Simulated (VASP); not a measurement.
# SrMg (Pm-3m) in VASP: a series of runs, part 2 of 2

VASP 6.6.1. Earlier steps stand in the parts before.

## Step 3: Vibrations by perturbation theory, PBEsol

This run uses another cell than the first one, of 35.27 Å³/atom.

Input file INCAR:

```
PREC     = Accurate       # precision mode
ENCUT    = 520            # plane-wave cutoff, eV
EDIFF    = 1E-8           # SCF threshold, eV
ISMEAR   = -1             # smearing method
SIGMA    = 0.08           # smearing width, eV
LREAL    = F              # projectors in reciprocal space
LASPH    = T              # aspherical terms in the spheres
NELM     = 100            # most SCF steps
ALGO     = Normal         # electronic algorithm
ISIF     = 2              # what is computed and relaxed
LWAVE    = F              # write WAVECAR
LCHARG   = F              # write CHGCAR
GGA      = PS             # functional
NBANDS   = 13             # bands
IBRION   = 8              # ionic algorithm
NSW      = 1              # ionic steps
```

Input file KPOINTS:

```
regular mesh
0
Gamma
  10 10 10
```

Input file POSCAR:

```
SrMg
1.0
    4.1317410554      0.0000000000      0.0000000000
    0.0000000000      4.1317410554      0.0000000000
    0.0000000000      0.0000000000      4.1317410554
Sr Mg
1 1
Direct
    0.5000000000      0.5000000000      0.5000000000
    0.0000000000      0.0000000000      0.0000000000
```

Potentials or basis: VASP PAW PBE potentials, release 64 (Sr_sv, Mg).

On the command line:

```
cat potpaw_PBE.64/Sr_sv/POTCAR potpaw_PBE.64/Mg/POTCAR > POTCAR
mpirun -np 1 vasp_std > vasp.out
```

OUTCAR:

```text
PREC = Accurate
   ENCUT = 520
   EDIFF = 1E-8
   ISMEAR = -1
   LREAL = F
   LASPH = T
   NELM = 100
   ISIF = 2
   GGA = PS
   IBRION = 8
   NSW = 1

 ion  position               nearest neighbor table
   1  0.500  0.500  0.500-   2 3.58   2 3.58   2 3.58   2 3.58   2 3.58   2 3.58   2 3.58   2 3.58

   2  0.000  0.000  0.000-   1 3.58   1 3.58   1 3.58   1 3.58   1 3.58   1 3.58   1 3.58   1 3.58

  LATTYP: Found a simple cubic cell.
 ALAT       =     4.1317410554

  Lattice vectors:

 A1 = (   4.1317410554,   0.0000000000,   0.0000000000)
 A2 = (   0.0000000000,   4.1317410554,   0.0000000000)
 A3 = (   0.0000000000,   0.0000000000,   4.1317410554)

Analysis of symmetry for initial positions (statically):
=====================================================================
 Subroutine PRICEL returns:
 Original cell was already a primitive cell.

 Routine SETGRP: Setting up the symmetry group for a
 simple cubic supercell.

 Subroutine GETGRP returns: Found 48 space group operations
 (whereof 48 operations were pure point group operations)
 out of a pool of 48 trial point group operations.

The static configuration has the point symmetry O_h .

Analysis of symmetry for dynamics (positions and initial velocities):
=====================================================================
 Subroutine PRICEL returns:
 Original cell was already a primitive cell.

 Routine SETGRP: Setting up the symmetry group for a
 simple cubic supercell.

 Subroutine GETGRP returns: Found 48 space group operations
 (whereof 48 operations were pure point group operations)
 out of a pool of 48 trial point group operations.

The dynamic configuration has the point symmetry O_h .

 Subroutine INISYM returns: Found 48 space group operations
 (whereof 48 operations are pure point group operations),
 and found     1 'primitive' translations

----------------------------------------------------------------------------------------

                                     Primitive cell

  volume of cell :      70.5341

  direct lattice vectors                    reciprocal lattice vectors
     4.131741055  0.000000000  0.000000000     0.242028720  0.000000000  0.000000000
     0.000000000  4.131741055  0.000000000     0.000000000  0.242028720  0.000000000
     0.000000000  0.000000000  4.131741055     0.000000000  0.000000000  0.242028720

  length of vectors
     4.131741055  4.131741055  4.131741055     0.242028720  0.242028720  0.242028720

  position of ions in fractional coordinates (direct lattice)
     0.500000000  0.500000000  0.500000000
     0.000000000  0.000000000  0.000000000

  ion indices of the primitive-cell ions
[... 141 lines left out ...]
      8       5.7451      0.00000
      9       5.7451      0.00000
     10       5.7451      0.00000
     11       6.5673      0.00000
     12       6.5673      0.00000
     13       6.5673      0.00000
[... 354 lines left out ...]
  band No.  band energies     occupation
      1     -33.8629      2.00000
      2     -15.9493      2.00000
      3     -15.8487      2.00000
      4     -15.8472      2.00000
      5      -1.8225      2.00000
      6       1.4469      1.99505
      7       3.0830      0.00000
      8       4.2014      0.00000
      9       4.3903      0.00000
     10       5.9816      0.00000
     11       6.5569      0.00000
     12       8.0941      0.00000
     13       8.2173      0.00000

 [... further k-points ...]

------------------------ aborting loop because EDIFF is reached ----------------------------------------

  FORCE on cell =-STRESS in cart. coord.  units (eV):
  Direction    XX          YY          ZZ          XY          YZ          ZX
  --------------------------------------------------------------------------------------
  -------------------------------------------------------------------------------------
  Total        0.0092096      0.0092096      0.0092096      0.0000000      0.0000000      0.0000000
  in kB        0.2091962      0.2091962      0.2091962      0.0000000      0.0000000      0.0000000
  external PRESSURE =       0.2091962 kB  Pullay stress =       0.0000000 kB

 VOLUME and BASIS-vectors are now :
 -----------------------------------------------------------------------------
  energy-cutoff  :      520.00
  volume of cell :       70.53
      direct lattice vectors                 reciprocal lattice vectors
     4.131741055  0.000000000  0.000000000     0.242028720  0.000000000  0.000000000
     0.000000000  4.131741055  0.000000000     0.000000000  0.242028720  0.000000000
     0.000000000  0.000000000  4.131741055     0.000000000  0.000000000  0.242028720

 POSITION                                       TOTAL-FORCE (eV/Angst)
 -----------------------------------------------------------------------------------
      2.06587      2.06587      2.06587         0.000000      0.000000      0.000000
      0.00000      0.00000      0.00000         0.000000      0.000000      0.000000
 -----------------------------------------------------------------------------------
    total drift:                                0.000000     -0.000000     -0.000000

  FREE ENERGIE OF THE ION-ELECTRON SYSTEM (eV)
  ---------------------------------------------------
  free  energy   TOTEN  =        -3.7060071782 eV

  energy  without entropy=       -3.6721494927  energy(sigma->0) =       -3.68907834

[... ionic steps 2 to 3 ...]

--------------------------------------- Ionic step        4  -------------------------------------------

------------------------ aborting loop because EDIFF is reached ----------------------------------------

[... ionic steps 5 to 6 ...]

--------------------------------------- Ionic step        7  -------------------------------------------

 Free energy of the ion-electron system (eV)
  ---------------------------------------------------
  ---------------------------------------------------
  free energy    TOTEN  =        -0.00222014 eV

  energy without entropy =       -0.00222014

------------------------ aborting loop because EDIFF is reached ----------------------------------------

 INTERNAL STRAIN TENSOR  FOR ION    2  DIRECTION 1   (eV/Angst):
 -----------------------------------------------------------------------------
    -0.00763  0.00000  0.00000
     0.00000  0.00589  0.00000
    -0.00000  0.00000  0.00589

 INTERNAL STRAIN TENSOR FOR ION    2 for displacements in x,y,z  (eV/Angst):
          X           Y           Z          XY          YZ          ZX
  --------------------------------------------------------------------------------
  x     0.00000     0.00000     0.00000     0.00000     0.00000     0.00000
  y     0.00000     0.00000     0.00000     0.00000     0.00000     0.00000
  z     0.00000     0.00000     0.00000     0.00000     0.00000     0.00000

 SECOND DERIVATIVES (NOT SYMMETRIZED)
 ------------------------------------
               1X          1Y          1Z          2X          2Y          2Z
  1X    -2.054229    0.000000   -0.000000    2.054229   -0.000000    0.000000
  1Y     0.000000   -2.054229   -0.000000   -0.000000    2.054229    0.000000
  1Z     0.000000    0.000000   -2.054229   -0.000000   -0.000000    2.054229
  2X     2.051560   -0.000000   -0.000000   -2.051560    0.000000    0.000000
  2Y    -0.000000    2.051560   -0.000000    0.000000   -2.051560    0.000000
  2Z     0.000000    0.000000    2.051560   -0.000000   -0.000000   -2.051560

 Eigenvectors and eigenvalues of the dynamical matrix
 ----------------------------------------------------

   1 f  =    5.134147 THz    32.258796 2PiTHz  171.256707 cm-1    21.233116 meV
             X         Y         Z           dx          dy          dz
      2.065871  2.065871  2.065871     0.466235   -0.000000   -0.000000
      0.000000  0.000000  0.000000    -0.884661    0.000000    0.000000
[... 21 lines left out ...]
   6 f/i=    0.001377 THz     0.008651 2PiTHz    0.045929 cm-1     0.005694 meV
             X         Y         Z           dx          dy          dz
      2.065871  2.065871  2.065871    -0.884661    0.000000    0.000000
      0.000000  0.000000  0.000000    -0.466235   -0.000000    0.000000

--------------------------------------------------------------------------------------------------------

 ELASTIC MODULI CONTR FROM IONIC RELAXATION (kBar)
 Direction    XX          YY          ZZ          XY          YZ          ZX
 --------------------------------------------------------------------------------
 XX           0.0000      0.0000      0.0000      0.0000      0.0000      0.0000
 YY           0.0000      0.0000      0.0000      0.0000      0.0000      0.0000
 ZZ           0.0000      0.0000      0.0000      0.0000      0.0000      0.0000
 XY           0.0000      0.0000      0.0000      0.0000      0.0000      0.0000
 YZ           0.0000      0.0000      0.0000      0.0000      0.0000      0.0000
 ZX           0.0000      0.0000      0.0000      0.0000      0.0000      0.0000
 --------------------------------------------------------------------------------
```

It took 10 min on 1 thread of Intel Xeon 8259CL, shared host; peak memory 0.41 GiB.

What came out:

```
Highest phonon frequency at Γ : 171 cm⁻¹
```

Phonon frequencies in cm⁻¹ (negative: imaginary):
| q point | frequencies |
| --- | --- |
| (0.000, 0.000, 0.000) | 0 0 0 171 171 171 |

Caveat: the PAW data sets were made with another functional, which shifts forces and pressure a little.

## Step 4: Vibrations by perturbation theory, PBEsol (35.97 Å³/atom)

This run uses another cell than the first one, of 35.97 Å³/atom.

Input file INCAR:

```
SYSTEM = SrMg
PREC = Accurate
ENCUT = 520
EDIFF = 1E-8
ISMEAR = -1
SIGMA = 0.08
LREAL = .False.
LASPH = .True.
NELM = 60
ALGO = Normal
ISIF = 2
LWAVE = .False.
LCHARG = .False.
GGA = PS
NBANDS = 13
IBRION = 8
NSW = 1
```

Input file KPOINTS:

```
regular mesh
0
Gamma
  10 10 10
  0 0 0
```

Input file POSCAR:

```
SrMg
1.0
    4.1591043764      0.0000000000      0.0000000000
    0.0000000000      4.1591043764      0.0000000000
    0.0000000000      0.0000000000      4.1591043764
Sr Mg
1 1
Direct
    0.5000000000      0.5000000000      0.5000000000
    0.0000000000      0.0000000000      0.0000000000
```

Potentials or basis: VASP PAW PBE potentials, release 64 (Sr_sv, Mg).

On the command line:

```
cat potpaw_PBE.64/Sr_sv/POTCAR potpaw_PBE.64/Mg/POTCAR > POTCAR
mpirun -np 1 vasp_std > vasp.out
```

OUTCAR:

```text
SYSTEM = SrMg
   PREC = Accurate
   ENCUT = 520
   EDIFF = 1E-8
   ISMEAR = -1
   LREAL = .False.
   LASPH = .True.
   NELM = 60
   ISIF = 2
   GGA = PS
   IBRION = 8
   NSW = 1

 ion  position               nearest neighbor table
   1  0.500  0.500  0.500-   2 3.60   2 3.60   2 3.60   2 3.60   2 3.60   2 3.60   2 3.60   2 3.60

   2  0.000  0.000  0.000-   1 3.60   1 3.60   1 3.60   1 3.60   1 3.60   1 3.60   1 3.60   1 3.60

  LATTYP: Found a simple cubic cell.
 ALAT       =     4.1591043764

  Lattice vectors:

[... 639 lines left out ...]
               1X          1Y          1Z          2X          2Y          2Z
  1X    -1.939852   -0.000000   -0.000000    1.939852    0.000000    0.000000
  1Y    -0.000000   -1.939852   -0.000000    0.000000    1.939852    0.000000
  1Z    -0.000000   -0.000000   -1.939852    0.000000    0.000000    1.939852
  2X     1.938759    0.000000    0.000000   -1.938759   -0.000000    0.000000
  2Y     0.000000    1.938759   -0.000000   -0.000000   -1.938759    0.000000
  2Z    -0.000000    0.000000    1.938759    0.000000    0.000000   -1.938759

 Eigenvectors and eigenvalues of the dynamical matrix
 ----------------------------------------------------

   1 f  =    4.990607 THz    31.356909 2PiTHz  166.468732 cm-1    20.639483 meV
             X         Y         Z           dx          dy          dz
      2.079552  2.079552  2.079552    -0.466101    0.000000   -0.000000
      0.000000  0.000000  0.000000     0.884732    0.000000    0.000000
[... 21 lines left out ...]
   6 f/i=    0.000580 THz     0.003642 2PiTHz    0.019336 cm-1     0.002397 meV
             X         Y         Z           dx          dy          dz
      2.079552  2.079552  2.079552     0.000000    0.000000    0.884732
      0.000000  0.000000  0.000000     0.000000    0.000000    0.466101

--------------------------------------------------------------------------------------------------------

 ELASTIC MODULI CONTR FROM IONIC RELAXATION (kBar)
 Direction    XX          YY          ZZ          XY          YZ          ZX
 --------------------------------------------------------------------------------
 XX           0.0000      0.0000      0.0000      0.0000      0.0000      0.0000
 YY           0.0000      0.0000      0.0000      0.0000      0.0000      0.0000
 ZZ           0.0000      0.0000      0.0000      0.0000      0.0000      0.0000
 XY           0.0000      0.0000      0.0000      0.0000      0.0000      0.0000
 YZ           0.0000      0.0000      0.0000      0.0000      0.0000      0.0000
 ZX           0.0000      0.0000      0.0000      0.0000      0.0000      0.0000
 --------------------------------------------------------------------------------
```

stdout:

```text
POSCAR found type information on POSCAR SrMg
 POSCAR found :  2 types and       2 ions
 scaLAPACK will be used
 -----------------------------------------------------------------------------
|                                                                             |
|                                                                             |
|     You enforced a specific xc type in the INCAR file but a different       |
|     I HOPE YOU KNOW WHAT YOU ARE DOING!                                     |
|                                                                             |
 -----------------------------------------------------------------------------

 LDA part: xc-table for (Slater+PW92), standard interpolation
 POSCAR, INCAR and KPOINTS ok, starting setup
 FFT: planning ... GRIDC
 FFT: planning ... GRID_SOFT
 FFT: planning ... GRID
 WAVECAR not read
 entering main loop
 Linear response reoptimize wavefunctions to high precision
 Linear response DOF=           2
 Linear response progress:
 first order change of Fermi-energy  -0.15652E-04
 force on displaced ion       1 direction 1 :  -1.940  -0.000   0.000
 Linear response progress:
 first order change of Fermi-energy  -0.12241E-03
 force on displaced ion       2 direction 1 :  -1.939   0.000  -0.000
 Linear response finished
```

Run time: 9.5 min. Hardware: 1 thread of Intel Xeon 8259CL, shared host; peak memory 0.41 GiB.

Results:

| Quantity | Value |
| --- | --- |
| Highest phonon frequency at Γ | 166 cm⁻¹ |

Phonon frequencies in cm⁻¹ (negative: imaginary):
| q point | frequencies |
| --- | --- |
| (0.000, 0.000, 0.000) | 0 0 0 166 166 166 |

Caveat: the PAW data sets were made with another functional, which shifts forces and pressure a little.
